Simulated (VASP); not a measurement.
LuSi2, 3 atoms in the cell. The structure is hexagonal, space group P6/mmm (No. 191). Conventional cell: a = 3.750 Å, b = 3.750 Å, c = 4.050 Å, α = 90.00°, β = 90.00°, γ = 120.00°. Lu (site symmetry 6/mmm) has 12 Si at 2.96 Å as nearest neighbours. Si (site symmetry -6m2) has 3 Si at 2.17 Å as nearest neighbours. 

```yaml
Program: VASP 6.6.1
Task: single point
Functional: PBE
Potentials_or_basis: VASP PAW PBE potentials, release 64 (Lu, Si)
Cutoff: 500 eV
k_mesh: 8 × 8 × 7
Occupations: gaussian, width 0.02 eV
Spin: no spin polarisation
Further_INCAR_settings: ALGO = Normal; EDIFF = 1.00e-06
```

Potentials or basis: VASP PAW PBE potentials, release 64 (Lu, Si).

Command:

```sh
$ python run.py
```

Hardware: 1 thread of Intel(R) Xeon(R) 6975P-C (Granite Rapids), with other jobs on the host.

Q: How long does it take, and how much memory?

A: Run time: 17 s on 1 thread of Intel(R) Xeon(R) 6975P-C (Granite Rapids), on a shared host, peak memory 0.18 GiB. Counts: scf iterations 12, k points 40.
